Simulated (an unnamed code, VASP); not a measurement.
# Sn in two plane-wave programs, part 2 of 3

Wanted: the spread between two codes on one cell, functional and k mesh. The structure shown is the end of the unnamed-code relaxation below.

VASP 6.6.1 and the unnamed code.

So far: Starting point; the unnamed code: relaxation, LDA.

### Step 3. VASP: single point, LDA

Level of this step: LDA; plane waves and PAW (Sn_d) (VASP).

The same cell, functional (in two slightly different forms), mesh and smearing now go to VASP, with its own data sets.

Lines of VASP's logs that name or quote its potential files are left out.

Input file INCAR:

```
SYSTEM = Sn
PREC = Accurate
ENCUT = 500
EDIFF = 1E-06
NELM = 120
ISMEAR = 0
SIGMA = 0.015
LREAL = .FALSE.
ALGO = Normal
GGA = PW92
NBANDS = 20
LORBIT = 11
LWAVE = .FALSE.
LCHARG = .FALSE.
ISIF = 2
ISYM = 2
LASPH = .TRUE.
GGA_COMPAT = .FALSE.
KPAR = 2
```

Input file POSCAR:

```
Sn
1.0
   -0.0043020981      3.2553439630      3.2553439630
    3.2553439630     -0.0043020981      3.2553439630
    3.2553439630      3.2553439630     -0.0043020981
Sn
2
Direct
    0.4998328037      0.4998328037      0.4998328037
    0.7501671963      0.7501671963      0.7501671963
```

Input file KPOINTS:

```
Points of the shifted mesh
1728
Reciprocal
 0.0416666667  0.0416666667  0.0416666667 1
 0.0416666667  0.0416666667  0.1250000000 1
 0.0416666667  0.0416666667  0.2083333333 1
 0.0416666667  0.0416666667  0.2916666667 1
 0.0416666667  0.0416666667  0.3750000000 1
 0.0416666667  0.0416666667  0.4583333333 1
 0.0416666667  0.0416666667  0.5416666667 1
 0.0416666667  0.0416666667  0.6250000000 1
 0.0416666667  0.0416666667  0.7083333333 1
 0.0416666667  0.0416666667  0.7916666667 1
 0.0416666667  0.0416666667  0.8750000000 1
 0.0416666667  0.0416666667  0.9583333333 1
 0.0416666667  0.1250000000  0.0416666667 1
 0.0416666667  0.1250000000  0.1250000000 1
 0.0416666667  0.1250000000  0.2083333333 1
 0.0416666667  0.1250000000  0.2916666667 1
 0.0416666667  0.1250000000  0.3750000000 1
 0.0416666667  0.1250000000  0.4583333333 1
 0.0416666667  0.1250000000  0.5416666667 1
 0.0416666667  0.1250000000  0.6250000000 1
 0.0416666667  0.1250000000  0.7083333333 1
 0.0416666667  0.1250000000  0.7916666667 1
 0.0416666667  0.1250000000  0.8750000000 1
 0.0416666667  0.1250000000  0.9583333333 1
 0.0416666667  0.2083333333  0.0416666667 1
 0.0416666667  0.2083333333  0.1250000000 1
 0.0416666667  0.2083333333  0.2083333333 1
 0.0416666667  0.2083333333  0.2916666667 1
 0.0416666667  0.2083333333  0.3750000000 1
 0.0416666667  0.2083333333  0.4583333333 1
 0.0416666667  0.2083333333  0.5416666667 1
 0.0416666667  0.2083333333  0.6250000000 1
 0.0416666667  0.2083333333  0.7083333333 1
 0.0416666667  0.2083333333  0.7916666667 1
 0.0416666667  0.2083333333  0.8750000000 1
 0.0416666667  0.2083333333  0.9583333333 1
 0.0416666667  0.2916666667  0.0416666667 1
 0.0416666667  0.2916666667  0.1250000000 1
 0.0416666667  0.2916666667  0.2083333333 1
 0.0416666667  0.2916666667  0.2916666667 1
 0.0416666667  0.2916666667  0.3750000000 1
 0.0416666667  0.2916666667  0.4583333333 1
 0.0416666667  0.2916666667  0.5416666667 1
 0.0416666667  0.2916666667  0.6250000000 1
 0.0416666667  0.2916666667  0.7083333333 1
 0.0416666667  0.2916666667  0.7916666667 1
 0.0416666667  0.2916666667  0.8750000000 1
 0.0416666667  0.2916666667  0.9583333333 1
 0.0416666667  0.3750000000  0.0416666667 1
 0.0416666667  0.3750000000  0.1250000000 1
 0.0416666667  0.3750000000  0.2083333333 1
 0.0416666667  0.3750000000  0.2916666667 1
 0.0416666667  0.3750000000  0.3750000000 1
 0.0416666667  0.3750000000  0.4583333333 1
 0.0416666667  0.3750000000  0.5416666667 1
 0.0416666667  0.3750000000  0.6250000000 1
 0.0416666667  0.3750000000  0.7083333333 1
 0.0416666667  0.3750000000  0.7916666667 1
 0.0416666667  0.3750000000  0.8750000000 1
 0.0416666667  0.3750000000  0.9583333333 1
 0.0416666667  0.4583333333  0.0416666667 1
 0.0416666667  0.4583333333  0.1250000000 1
 0.0416666667  0.4583333333  0.2083333333 1
 0.0416666667  0.4583333333  0.2916666667 1
 0.0416666667  0.4583333333  0.3750000000 1
 0.0416666667  0.4583333333  0.4583333333 1
 0.0416666667  0.4583333333  0.5416666667 1
 0.0416666667  0.4583333333  0.6250000000 1
 0.0416666667  0.4583333333  0.7083333333 1
 0.0416666667  0.4583333333  0.7916666667 1
 0.0416666667  0.4583333333  0.8750000000 1
 0.0416666667  0.4583333333  0.9583333333 1
 0.0416666667  0.5416666667  0.0416666667 1
 0.0416666667  0.5416666667  0.1250000000 1
 0.0416666667  0.5416666667  0.2083333333 1
 0.0416666667  0.5416666667  0.2916666667 1
 0.0416666667  0.5416666667  0.3750000000 1
 0.0416666667  0.5416666667  0.4583333333 1
 0.0416666667  0.5416666667  0.5416666667 1
 0.0416666667  0.5416666667  0.6250000000 1
 0.0416666667  0.5416666667  0.7083333333 1
 0.0416666667  0.5416666667  0.7916666667 1
 0.0416666667  0.5416666667  0.8750000000 1
 0.0416666667  0.5416666667  0.9583333333 1
 0.0416666667  0.6250000000  0.0416666667 1
 0.0416666667  0.6250000000  0.1250000000 1
 0.0416666667  0.6250000000  0.2083333333 1
 0.0416666667  0.6250000000  0.2916666667 1
 0.0416666667  0.6250000000  0.3750000000 1
 0.0416666667  0.6250000000  0.4583333333 1
 0.0416666667  0.6250000000  0.5416666667 1
 0.0416666667  0.6250000000  0.6250000000 1
 0.0416666667  0.6250000000  0.7083333333 1
 0.0416666667  0.6250000000  0.7916666667 1
 0.0416666667  0.6250000000  0.8750000000 1
 0.0416666667  0.6250000000  0.9583333333 1
 0.0416666667  0.7083333333  0.0416666667 1
 0.0416666667  0.7083333333  0.1250000000 1
 0.0416666667  0.7083333333  0.2083333333 1
 0.0416666667  0.7083333333  0.2916666667 1
 0.0416666667  0.7083333333  0.3750000000 1
 0.0416666667  0.7083333333  0.4583333333 1
 0.0416666667  0.7083333333  0.5416666667 1
 0.0416666667  0.7083333333  0.6250000000 1
 0.0416666667  0.7083333333  0.7083333333 1
 0.0416666667  0.7083333333  0.7916666667 1
 0.0416666667  0.7083333333  0.8750000000 1
 0.0416666667  0.7083333333  0.9583333333 1
 0.0416666667  0.7916666667  0.0416666667 1
 0.0416666667  0.7916666667  0.1250000000 1
 0.0416666667  0.7916666667  0.2083333333 1
 0.0416666667  0.7916666667  0.2916666667 1
[... 1390 lines left out ...]
 0.8750000000  0.4583333333  0.1250000000 1
 0.8750000000  0.4583333333  0.2083333333 1
 0.8750000000  0.4583333333  0.2916666667 1
 0.8750000000  0.4583333333  0.3750000000 1
 0.8750000000  0.4583333333  0.4583333333 1
 0.8750000000  0.4583333333  0.5416666667 1
 0.8750000000  0.4583333333  0.6250000000 1
 0.8750000000  0.4583333333  0.7083333333 1
 0.8750000000  0.4583333333  0.7916666667 1
 0.8750000000  0.4583333333  0.8750000000 1
 0.8750000000  0.4583333333  0.9583333333 1
 0.8750000000  0.5416666667  0.0416666667 1
 0.8750000000  0.5416666667  0.1250000000 1
 0.8750000000  0.5416666667  0.2083333333 1
 0.8750000000  0.5416666667  0.2916666667 1
 0.8750000000  0.5416666667  0.3750000000 1
 0.8750000000  0.5416666667  0.4583333333 1
 0.8750000000  0.5416666667  0.5416666667 1
 0.8750000000  0.5416666667  0.6250000000 1
 0.8750000000  0.5416666667  0.7083333333 1
 0.8750000000  0.5416666667  0.7916666667 1
 0.8750000000  0.5416666667  0.8750000000 1
 0.8750000000  0.5416666667  0.9583333333 1
 0.8750000000  0.6250000000  0.0416666667 1
 0.8750000000  0.6250000000  0.1250000000 1
 0.8750000000  0.6250000000  0.2083333333 1
 0.8750000000  0.6250000000  0.2916666667 1
 0.8750000000  0.6250000000  0.3750000000 1
 0.8750000000  0.6250000000  0.4583333333 1
 0.8750000000  0.6250000000  0.5416666667 1
 0.8750000000  0.6250000000  0.6250000000 1
 0.8750000000  0.6250000000  0.7083333333 1
 0.8750000000  0.6250000000  0.7916666667 1
 0.8750000000  0.6250000000  0.8750000000 1
 0.8750000000  0.6250000000  0.9583333333 1
 0.8750000000  0.7083333333  0.0416666667 1
 0.8750000000  0.7083333333  0.1250000000 1
 0.8750000000  0.7083333333  0.2083333333 1
 0.8750000000  0.7083333333  0.2916666667 1
 0.8750000000  0.7083333333  0.3750000000 1
 0.8750000000  0.7083333333  0.4583333333 1
 0.8750000000  0.7083333333  0.5416666667 1
 0.8750000000  0.7083333333  0.6250000000 1
 0.8750000000  0.7083333333  0.7083333333 1
 0.8750000000  0.7083333333  0.7916666667 1
 0.8750000000  0.7083333333  0.8750000000 1
 0.8750000000  0.7083333333  0.9583333333 1
 0.8750000000  0.7916666667  0.0416666667 1
 0.8750000000  0.7916666667  0.1250000000 1
 0.8750000000  0.7916666667  0.2083333333 1
 0.8750000000  0.7916666667  0.2916666667 1
 0.8750000000  0.7916666667  0.3750000000 1
 0.8750000000  0.7916666667  0.4583333333 1
 0.8750000000  0.7916666667  0.5416666667 1
 0.8750000000  0.7916666667  0.6250000000 1
 0.8750000000  0.7916666667  0.7083333333 1
 0.8750000000  0.7916666667  0.7916666667 1
 0.8750000000  0.7916666667  0.8750000000 1
 0.8750000000  0.7916666667  0.9583333333 1
 0.8750000000  0.8750000000  0.0416666667 1
 0.8750000000  0.8750000000  0.1250000000 1
 0.8750000000  0.8750000000  0.2083333333 1
 0.8750000000  0.8750000000  0.2916666667 1
 0.8750000000  0.8750000000  0.3750000000 1
 0.8750000000  0.8750000000  0.4583333333 1
 0.8750000000  0.8750000000  0.5416666667 1
 0.8750000000  0.8750000000  0.6250000000 1
 0.8750000000  0.8750000000  0.7083333333 1
 0.8750000000  0.8750000000  0.7916666667 1
 0.8750000000  0.8750000000  0.8750000000 1
 0.8750000000  0.8750000000  0.9583333333 1
 0.8750000000  0.9583333333  0.0416666667 1
 0.8750000000  0.9583333333  0.1250000000 1
 0.8750000000  0.9583333333  0.2083333333 1
 0.8750000000  0.9583333333  0.2916666667 1
 0.8750000000  0.9583333333  0.3750000000 1
 0.8750000000  0.9583333333  0.4583333333 1
 0.8750000000  0.9583333333  0.5416666667 1
 0.8750000000  0.9583333333  0.6250000000 1
 0.8750000000  0.9583333333  0.7083333333 1
 0.8750000000  0.9583333333  0.7916666667 1
 0.8750000000  0.9583333333  0.8750000000 1
 0.8750000000  0.9583333333  0.9583333333 1
 0.9583333333  0.0416666667  0.0416666667 1
 0.9583333333  0.0416666667  0.1250000000 1
 0.9583333333  0.0416666667  0.2083333333 1
 0.9583333333  0.0416666667  0.2916666667 1
 0.9583333333  0.0416666667  0.3750000000 1
 0.9583333333  0.0416666667  0.4583333333 1
 0.9583333333  0.0416666667  0.5416666667 1
 0.9583333333  0.0416666667  0.6250000000 1
 0.9583333333  0.0416666667  0.7083333333 1
 0.9583333333  0.0416666667  0.7916666667 1
 0.9583333333  0.0416666667  0.8750000000 1
 0.9583333333  0.0416666667  0.9583333333 1
 0.9583333333  0.1250000000  0.0416666667 1
 0.9583333333  0.1250000000  0.1250000000 1
 0.9583333333  0.1250000000  0.2083333333 1
 0.9583333333  0.1250000000  0.2916666667 1
 0.9583333333  0.1250000000  0.3750000000 1
 0.9583333333  0.1250000000  0.4583333333 1
 0.9583333333  0.1250000000  0.5416666667 1
 0.9583333333  0.1250000000  0.6250000000 1
 0.9583333333  0.1250000000  0.7083333333 1
 0.9583333333  0.1250000000  0.7916666667 1
 0.9583333333  0.1250000000  0.8750000000 1
 0.9583333333  0.1250000000  0.9583333333 1
 0.9583333333  0.2083333333  0.0416666667 1
 0.9583333333  0.2083333333  0.1250000000 1
 0.9583333333  0.2083333333  0.2083333333 1
 0.9583333333  0.2083333333  0.2916666667 1
 0.9583333333  0.2083333333  0.3750000000 1
 0.9583333333  0.2083333333  0.4583333333 1
 0.9583333333  0.2083333333  0.5416666667 1
 0.9583333333  0.2083333333  0.6250000000 1
 0.9583333333  0.2083333333  0.7083333333 1
 0.9583333333  0.2083333333  0.7916666667 1
 0.9583333333  0.2083333333  0.8750000000 1
 0.9583333333  0.2083333333  0.9583333333 1
 0.9583333333  0.2916666667  0.0416666667 1
 0.9583333333  0.2916666667  0.1250000000 1
 0.9583333333  0.2916666667  0.2083333333 1
 0.9583333333  0.2916666667  0.2916666667 1
 0.9583333333  0.2916666667  0.3750000000 1
 0.9583333333  0.2916666667  0.4583333333 1
 0.9583333333  0.2916666667  0.5416666667 1
 0.9583333333  0.2916666667  0.6250000000 1
 0.9583333333  0.2916666667  0.7083333333 1
 0.9583333333  0.2916666667  0.7916666667 1
 0.9583333333  0.2916666667  0.8750000000 1
 0.9583333333  0.2916666667  0.9583333333 1
 0.9583333333  0.3750000000  0.0416666667 1
 0.9583333333  0.3750000000  0.1250000000 1
 0.9583333333  0.3750000000  0.2083333333 1
 0.9583333333  0.3750000000  0.2916666667 1
 0.9583333333  0.3750000000  0.3750000000 1
 0.9583333333  0.3750000000  0.4583333333 1
 0.9583333333  0.3750000000  0.5416666667 1
 0.9583333333  0.3750000000  0.6250000000 1
 0.9583333333  0.3750000000  0.7083333333 1
 0.9583333333  0.3750000000  0.7916666667 1
 0.9583333333  0.3750000000  0.8750000000 1
 0.9583333333  0.3750000000  0.9583333333 1
 0.9583333333  0.4583333333  0.0416666667 1
 0.9583333333  0.4583333333  0.1250000000 1
 0.9583333333  0.4583333333  0.2083333333 1
 0.9583333333  0.4583333333  0.2916666667 1
 0.9583333333  0.4583333333  0.3750000000 1
 0.9583333333  0.4583333333  0.4583333333 1
 0.9583333333  0.4583333333  0.5416666667 1
 0.9583333333  0.4583333333  0.6250000000 1
 0.9583333333  0.4583333333  0.7083333333 1
 0.9583333333  0.4583333333  0.7916666667 1
 0.9583333333  0.4583333333  0.8750000000 1
 0.9583333333  0.4583333333  0.9583333333 1
 0.9583333333  0.5416666667  0.0416666667 1
 0.9583333333  0.5416666667  0.1250000000 1
 0.9583333333  0.5416666667  0.2083333333 1
 0.9583333333  0.5416666667  0.2916666667 1
 0.9583333333  0.5416666667  0.3750000000 1
 0.9583333333  0.5416666667  0.4583333333 1
 0.9583333333  0.5416666667  0.5416666667 1
 0.9583333333  0.5416666667  0.6250000000 1
 0.9583333333  0.5416666667  0.7083333333 1
 0.9583333333  0.5416666667  0.7916666667 1
 0.9583333333  0.5416666667  0.8750000000 1
 0.9583333333  0.5416666667  0.9583333333 1
 0.9583333333  0.6250000000  0.0416666667 1
 0.9583333333  0.6250000000  0.1250000000 1
 0.9583333333  0.6250000000  0.2083333333 1
 0.9583333333  0.6250000000  0.2916666667 1
 0.9583333333  0.6250000000  0.3750000000 1
 0.9583333333  0.6250000000  0.4583333333 1
 0.9583333333  0.6250000000  0.5416666667 1
 0.9583333333  0.6250000000  0.6250000000 1
 0.9583333333  0.6250000000  0.7083333333 1
 0.9583333333  0.6250000000  0.7916666667 1
 0.9583333333  0.6250000000  0.8750000000 1
 0.9583333333  0.6250000000  0.9583333333 1
 0.9583333333  0.7083333333  0.0416666667 1
 0.9583333333  0.7083333333  0.1250000000 1
 0.9583333333  0.7083333333  0.2083333333 1
 0.9583333333  0.7083333333  0.2916666667 1
 0.9583333333  0.7083333333  0.3750000000 1
 0.9583333333  0.7083333333  0.4583333333 1
 0.9583333333  0.7083333333  0.5416666667 1
 0.9583333333  0.7083333333  0.6250000000 1
 0.9583333333  0.7083333333  0.7083333333 1
 0.9583333333  0.7083333333  0.7916666667 1
 0.9583333333  0.7083333333  0.8750000000 1
 0.9583333333  0.7083333333  0.9583333333 1
 0.9583333333  0.7916666667  0.0416666667 1
 0.9583333333  0.7916666667  0.1250000000 1
 0.9583333333  0.7916666667  0.2083333333 1
 0.9583333333  0.7916666667  0.2916666667 1
 0.9583333333  0.7916666667  0.3750000000 1
 0.9583333333  0.7916666667  0.4583333333 1
 0.9583333333  0.7916666667  0.5416666667 1
 0.9583333333  0.7916666667  0.6250000000 1
 0.9583333333  0.7916666667  0.7083333333 1
 0.9583333333  0.7916666667  0.7916666667 1
 0.9583333333  0.7916666667  0.8750000000 1
 0.9583333333  0.7916666667  0.9583333333 1
 0.9583333333  0.8750000000  0.0416666667 1
 0.9583333333  0.8750000000  0.1250000000 1
 0.9583333333  0.8750000000  0.2083333333 1
 0.9583333333  0.8750000000  0.2916666667 1
 0.9583333333  0.8750000000  0.3750000000 1
 0.9583333333  0.8750000000  0.4583333333 1
 0.9583333333  0.8750000000  0.5416666667 1
 0.9583333333  0.8750000000  0.6250000000 1
 0.9583333333  0.8750000000  0.7083333333 1
 0.9583333333  0.8750000000  0.7916666667 1
 0.9583333333  0.8750000000  0.8750000000 1
 0.9583333333  0.8750000000  0.9583333333 1
 0.9583333333  0.9583333333  0.0416666667 1
 0.9583333333  0.9583333333  0.1250000000 1
 0.9583333333  0.9583333333  0.2083333333 1
 0.9583333333  0.9583333333  0.2916666667 1
 0.9583333333  0.9583333333  0.3750000000 1
 0.9583333333  0.9583333333  0.4583333333 1
 0.9583333333  0.9583333333  0.5416666667 1
 0.9583333333  0.9583333333  0.6250000000 1
 0.9583333333  0.9583333333  0.7083333333 1
 0.9583333333  0.9583333333  0.7916666667 1
 0.9583333333  0.9583333333  0.8750000000 1
 0.9583333333  0.9583333333  0.9583333333 1
```

Potentials, in the order of the species: Sn_d (LDA family, release 64).

Run with:

```console
> mpirun -np 2 vasp_std
```

The program printed:

```text
[banner, memory and clock lines left out]
running    2 mpi-ranks, on    1 nodes
 distrk:  each k-point on    1 cores,    2 groups
 distr:  one band on    1 cores,    1 groups

 POSCAR found type information on POSCAR Sn
 POSCAR found :  1 types and       2 ions
|                                                                             |
|               ----> ADVICE to this user running VASP <----                  |
|                                                                             |
|     You enforced a specific xc type in the INCAR file but a different       |
|     [... a line on the potential file left out ...]
|     I HOPE YOU KNOW WHAT YOU ARE DOING!                                     |
|                                                                             |

 LDA part: xc-table for (Slater(with rela. corr.)+PW92), standard interpolation
 POSCAR, INCAR and KPOINTS ok, starting setup
 FFT: planning ... GRIDC
 FFT: planning ... GRID_SOFT
 FFT: planning ... GRID
 WAVECAR not read
 entering main loop
       N       E                     dE             d eps       ncg     rms          rms(c)
DAV:   1     0.223174275076E+03    0.22317E+03   -0.14796E+04 69556   0.199E+03
DAV:   2     0.149923956614E+02   -0.20818E+03   -0.20446E+03 69308   0.442E+02
DAV:   3    -0.826596349083E+01   -0.23258E+02   -0.23111E+02 79036   0.144E+02
DAV:   4    -0.902720430863E+01   -0.76124E+00   -0.76083E+00 78280   0.294E+01
DAV:   5    -0.905370403679E+01   -0.26500E-01   -0.26499E-01 94744   0.538E+00    0.324E+00
DAV:   6    -0.897142466570E+01    0.82279E-01   -0.41047E-02 87184   0.222E+00    0.182E+00
DAV:   7    -0.893054597918E+01    0.40879E-01   -0.60224E-02 71804   0.220E+00    0.145E-01
DAV:   8    -0.893109878172E+01   -0.55280E-03   -0.51428E-03 79776   0.811E-01    0.523E-02
DAV:   9    -0.893118353302E+01   -0.84751E-04   -0.16951E-04 90356   0.977E-02    0.140E-02
DAV:  10    -0.893118390052E+01   -0.36750E-06   -0.14015E-05 93020   0.441E-02    0.388E-03
DAV:  11    -0.893118426733E+01   -0.36681E-06   -0.10562E-06 60340   0.705E-03
   1 F= -.89311843E+01 E0= -.89311841E+01  d E =-.295259E-06
```

Hardware: 2 MPI ranks of Intel Xeon Platinum 8259CL at 2.50GHz (Skylake/Cascade Lake), shared host.

[end of part 2 of 3]

[Lines on the potential files, build, host, timing and source positions are cut from VASP's logs without a mark.]

[Logs are printed without paths, hosts, clocks, repeated set-up lines and the standing remarks that a program may print on its own settings, such as how far it seeks lower states.]

[Hosts, paths, dates, database ids (printed as entryN), source tags and the programs' standing remarks are cut or masked in the printed files.]

[VASP runs that did not converge can be left out without a line of their own.]
